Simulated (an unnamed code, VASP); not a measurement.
# Cross-check of Ta2C between VASP and the unnamed code, part 2 of 2

One calculation is typed for both programs; each brings its own data sets. How far apart do they land? The two relaxations start from unlike cells of this crystal (the structure described is the unnamed code's start), so only their ends are compared.

VASP 6.6.1 and the unnamed code.

So far: Set-up; VASP: relaxation of cell and atoms, PBEsol with D3(BJ).

## 3. The unnamed code: relaxation of cell and atoms, PBEsol with D3(BJ)

Level of this step: the unnamed code beside VASP: Kohn-Sham DFT, plane waves, PBEsol with D3(BJ) (unnamed code).

The unnamed code runs on its default PAW (the set named soft_2) files.

Its own start cell and the same functional, mesh and smearing now go to the unnamed code.

input.yaml

```yaml
crystal:
  lattice:
    - [3.1059, 0.0, 0.0]
    - [-1.55295, 2.6897883016, 0.0]
    - [0.0, 0.0, 4.9464]
  atoms:
    - { symbol: Ta, position: [0.3333333333, 0.6666666667, 0.25201] }
    - { symbol: Ta, position: [0.6666666667, 0.3333333333, 0.74799] }
    - { symbol: C, position: [0.0, 0.0, 0.0] }
kpoints:
  mp_grid: { grid: [15, 15, 8] }
hamiltonian:
  xc: pbesol
  dispersion: d3bj
scf:
  occupations: { method: gaussian, width: 0.1 }
output:
  forces: true
  stress: true
  eigenvalues: true
basis:
  ecutwfc: 420.0
relax:
  adjacent_minimum: "off"
  f_tol: 0.005
  max_steps: 60
  cell: { stress_tol: 0.03 }
```

Started as:

```console
dft run input.yaml --threads 4 --pin off --max-ram 8192MiB --backend cpu --events-out ev --progress --plain --runs-dir out
```

Numbers of over 12 decimals in the logs are rounded to 6 here.

The program printed:

```text
Engine: dft, aarch64-unknown-linux-gnu
Pseudopotentials: kind: paw
Pseudopotential: Ta, paw, valence charge 13, recommended cutoff 420 eV (normal), Ta.paw
Pseudopotential: C, paw, valence charge 4, recommended cutoff 420 eV (normal), C.paw
Functional definition: PBEsol
  exchange = pbesol_x
  correlation = pbesol_c
Crystal: 3 atoms, lattice volume = 41.323 Å³
Basis set: ecut = 420 eV, 809 PW (Γ), exchange–correlation on 48×48×72 points (8 copies of the dense FFT grid, shifted against one another)
Bands: 19, of which v1, the nominal top of the filled ones, is band 15 counted from 1 (14 counted from 0)
Symmetry: 12 space group operations
Space group: P-3m1 (ITA 164), of the structure as read, at distance tolerance 3.5e-5 Å
k-points: 192 of 1800
Non-local potential: Ta, projectors of the file, l = 0: 3, l = 1: 2, l = 2: 2, l = 3: 1
Non-local potential: C, projectors of the file, l = 0: 2, l = 1: 2, l = 2: 1
PAW form: soft (Blöchl's): semilocal exchange-correlation on the pseudo side does not see the compensation charge
PAW frozen core: Ta, regenerated for the run's functional, and the local potential with it (the file was generated under x = pbe(κ = 0.804, μ = 0.219515), c = pbe(β = 0.066725))
PAW frozen core: C, regenerated for the run's functional, and the local potential with it (the file was generated under x = pbe(κ = 0.804, μ = 0.219515), c = pbe(β = 0.066725))
PAW one-centre angular grid: Ta, 590 points (default); XC on 64 Gauss nodes
PAW one-centre angular grid: C, 110 points (default); XC on 64 Gauss nodes
Initial density: superposition of atomic densities (neutral atoms: chi_scale 0, normalization atom), corrected by the library's trained network
Initial wavefunctions: pseudopotential atomic-orbital guess
Functional: x = pbesol(κ = 0.804, μ = 0.123457), c = pbesol(β = 0.046)
SCF iter   1: F=—  HF=-19863.271635 eV  |F-HF|=—  |Δ(HF+E_count)|=         —  Δρ=5.58e-3  dr2=9.68e-3  ethr=1.77e-3  ⟨swp⟩=5.1  Hψ=16766  notcnv=0
preconditioner: auto → Kerker (q_TF=auto, 2.586 Å⁻¹)  [metal: Δε(μ)=0.018 eV  Ē_g=7.151 eV  σ=0.100 eV  W_gap=0.10  n_scr=10 (ndim 8)  ℏωp=21.6 eV  f_vac=0.000  D(μ)=0.62/eV (n_scr^D=2)]
SCF iter   2: F=—  HF=-19863.269763 eV  |F-HF|=—  |Δ(HF+E_count)|=   1.87e-3  Δρ=3.38e-3  dr2=3.81e-3  ethr=3.23e-5  ⟨swp⟩=1.0  Hψ=5208  notcnv=0
SCF iter   3: F=—  HF=-19863.268793 eV  |F-HF|=—  |Δ(HF+E_count)|=   9.71e-4  Δρ=3.87e-4  dr2=5.94e-5  ethr=1.27e-5  ⟨swp⟩=2.1  Hψ=4298  notcnv=0
SCF iter   4: F=—  HF=-19863.268775 eV  |F-HF|=—  |Δ(HF+E_count)|=   1.78e-5  Δρ=9.54e-5  dr2=4.82e-6  ethr=1.98e-7  ⟨swp⟩=2.1  Hψ=5161  notcnv=0
SCF iter   5: F=—  HF=-19863.268774 eV  |F-HF|=—  |Δ(HF+E_count)|=   1.08e-6  Δρ=2.90e-5  dr2=2.91e-7  ethr=1.61e-8  ⟨swp⟩=2.0  Hψ=4981  notcnv=0
SCF iter   6: F=-19863.268774 eV  HF=-19863.268774 eV  |F-HF|=1.09e-8  |Δ(HF+E_count)|=   6.13e-8  Δρ=8.06e-6  dr2=2.35e-8  ethr=3.33e-10  ⟨swp⟩=5.7  Hψ=14853  notcnv=0
SCF 1 converged in 6 iterations: F = -19863.268774 eV  dr2 = 2.35e-8
  greatest PAW one-centre occupation: 1.000 electrons in one spin orbital (limit 2), on the Ta atom at site 1 (counted from 0), in its partial waves of l = 0
relax step   1: F+E_penalty+E_count = -19863.26877372 eV  Δ(F+E_penalty+E_count) = +0.000e0 eV  max|allowed force component| = 5.442e-2 eV/Å  Δτ_max = 0.0000 Å  P = -9.342 GPa  Ω = 41.323 Å³  (6 SCF iters, dr2 threshold 1.00e-7 eV, accepted)
[...]
relax step   6: F+E_penalty+E_count = -19863.31418848 eV  Δ(F+E_penalty+E_count) = +1.938e-6 eV  max|allowed force component| = 7.390e-4 eV/Å  Δτ_max = 0.0002 Å  P = +0.003 GPa  Ω = 39.892 Å³  energy of the carried Pulay correction = +1.672e-3 eV  (4 SCF iters, dr2 threshold 1.57e-9 eV, accepted)
[...]
relax step   7: F+E_penalty+E_count = -19863.31274326 eV  Δ(F+E_penalty+E_count) = +1.445e-3 eV  max|allowed force component| = 9.727e-4 eV/Å  Δτ_max = 0.0000 Å  P = -0.049 GPa  Ω = 39.892 Å³  stress off target by 5.50e-2 GPa  SCF on the basis re-selected at this cell (its energy is not comparable with the rows above)  (5 SCF iters)
[...]
relax step   8: F+E_penalty+E_count = -19863.31275271 eV  Δ(F+E_penalty+E_count) = -9.453e-6 eV  max|allowed force component| = 5.614e-5 eV/Å  Δτ_max = 0.0001 Å  P = -0.001 GPa  Ω = 39.885 Å³  energy of the carried Pulay correction = +8.295e-6 eV  (3 SCF iters, dr2 threshold 7.56e-9 eV, accepted)
[...]
relax step   9: F+E_penalty+E_count = -19863.31274866 eV  Δ(F+E_penalty+E_count) = +4.048e-6 eV  max|allowed force component| = 3.396e-5 eV/Å  Δτ_max = 0.0000 Å  P = -0.001 GPa  Ω = 39.885 Å³  stress off target by 1.71e-3 GPa  SCF on the basis re-selected at this cell (its energy is not comparable with the rows above)  (5 SCF iters)
basis re-selected at this cell: Δ(F+E_penalty+E_count) = +4.048e-6 eV, ΔP = -0.000 GPa vs the last step (what re-selecting the basis moved, of the pressure what is left beyond the Pulay correction that the steps carried, after the strain that the cell walked since its last selection, with what the two solves' SCF thresholds leave and, on support functions, any second-order correction that the steps lacked; it is no m [...]
SCF converged after 5 iterations
Free energy (F): -19863.312749 eV
Harris-Foulkes:  -19863.312749 eV  (|F-HF|=3.64e-12)
Internal energy: -19863.309760 eV  (E = F + TS)
E sigma→0 (E₀):  -19863.311254 eV
Entropy (-TS):   -0.002989 eV (-0.996 meV/atom)
Fermi energy:    19.065147 eV
--- Per-component energies (eV) ---
  E_band       = -172.427464
  E_kinetic    = 825.128865
  E_local      = -1144.163573  (includes V_loc(G=0)·N_el)
  E_nonlocal   = 61.115666
  E_hartree    = 396.855655
  E_xc         = -484.298546
  E_vxc        = -470.313673  (∫ρ·V_xc dr)
  E_paw        = -16640.808236  (= ΣΔE_a)
  E_vpaw       = -237.906352  (= ΣTr[D̂ρ^β])
  E_aug_tail   = 0.000311  (compensation charges beyond the density's cutoff)
  E_ewald      = -2875.933483
  E_disp       = -1.654813  (pairwise vdW)
  E_core_change = 0.448393  (= ΣΔE_core)
  E_smearing   = -0.002989  (= −TS)
  E_closure    = 0.000000  (closes the sum)
  Σ components = -19863.312749   (vs F -19863.312749, Δ=0.00e0)
--- Forces (eV/Å), atoms counted from 1 ---
  atom   1  Ta    -0.00000000     0.00000000    -0.00003396
  atom   2  Ta     0.00000000     0.00000000     0.00003396
  atom   3  C     -0.00000000     0.00000000     0.00000000
  max |Σ_I F_I| component: 2.63e-31 eV/Å
--- Stress (GPa, compression-positive) ---
       -0.001711       0.000000      -0.000000
       -0.000000      -0.001711       0.000000
       -0.000000       0.000000      -0.000440
  P = ⅓ Tr σ = -0.0013 GPa (-0.013 kbar)
--- Band table (eV; the first three rows and the last of 192) ---
  k-point 0: bands = [... 11 lower, 15.4388, 16.1068, 19.0508, 19.5950, 19.5950, 20.2471, 20.2471, 21.4769]
  k-point 1: bands = [... 11 lower, 15.3949, 16.1887, 18.8621, 19.4410, 19.4410, 20.4027, 20.4027, 21.7514]
  k-point 2: bands = [... 11 lower, 15.2966, 16.4306, 18.4338, 19.1180, 19.1180, 20.9311, 20.9311, 22.2731]
  k-point 191: bands = [... 11 lower, 14.8660, 17.3979, 17.9321, 17.9321, 20.4408, 21.6077, 21.6077, 24.3676]
--- Relaxed structure (7 steps of the walk, 6 accepted, 2 SCFs on fresh bases) ---
  F+E_penalty+E_count = -19863.31274866 eV   max|allowed force component| = 3.396e-5 eV/Å   (the final SCF, on the basis selected at the relaxed cell)
  cell:  # Å, volume = 39.8852 Å³
    - [3.070457, 0, -5.471176214776262e-18]
    - [-1.535228, 2.659093, 3.6649931209942273e-19]
    - [-8.713295994346302e-18, -4.35664799717314e-18, 4.885123]
  atoms:
    - { symbol: Ta, position: [0.333333, 0.666667, 0.254266] }
    - { symbol: Ta, position: [0.666667, 0.333333, 0.745734] }
    - { symbol: C, position: [0, 0, 2.338028297990198e-19] }
```

The job ended after 20 s (4 threads of Arm Neoverse V1, shared host; peak memory 0.45 GiB).

Reading the cycles: dr2 is the Hartree energy of the density residual (eV), the measure of convergence; HF is the Harris–Foulkes estimate of the energy, which meets the free energy F at convergence.

## 4. Differences

Known differences besides the potentials themselves: the data sets hold 30 valence electrons in the unnamed code (on its default PAW (the set named soft_2) files) and 26 in VASP; the cutoff is 420 eV in the unnamed code and 600 eV in VASP; the unnamed code makes its cores anew for this functional, VASP keeps those of its PBE data sets; the unnamed code adds a Pulay correction to the stress that steers its cell, VASP none. Total energies have different zeros and are not compared.

The two programs side by side:

```
                                         quantity  unnamed  VASP  difference
                                      volume (Å³)   39.89  39.95     -0.15 %
edge a after relaxation, in the typed setting (Å)   3.071  3.072     -0.06 %
edge c after relaxation, in the typed setting (Å)   4.885  4.887     -0.03 %
```

## 5. Results

* difference in volume (relaxation of cell and atoms, PBEsol with D3(BJ)): -0.15 %

In words: The difference in volume is -0.15 % (relaxation of cell and atoms, PBEsol with D3(BJ)), within the 1.2 % picked in this series as the mark of a large difference, as far as the stopping tolerances let one tell. The data sets hold unlike numbers of valence electrons (30 in the unnamed code and 26 in VASP), so part of the differences may come from the potentials. 2 further pairs of this series are not shown here. How closely two codes agree says nothing of how well the functional describes the real material.

[Lines on the potential files, build, host, timing and source positions are cut from VASP's logs without a mark.]

[Logs are printed without paths, hosts, clocks, repeated set-up lines and the standing remarks that a program may print on its own settings, such as how far it seeks lower states.]

[Hosts, paths, dates, database ids (printed as entryN), source tags and the programs' standing remarks are cut or masked in the printed files.]

[VASP runs that did not converge can be left out without a line of their own.]
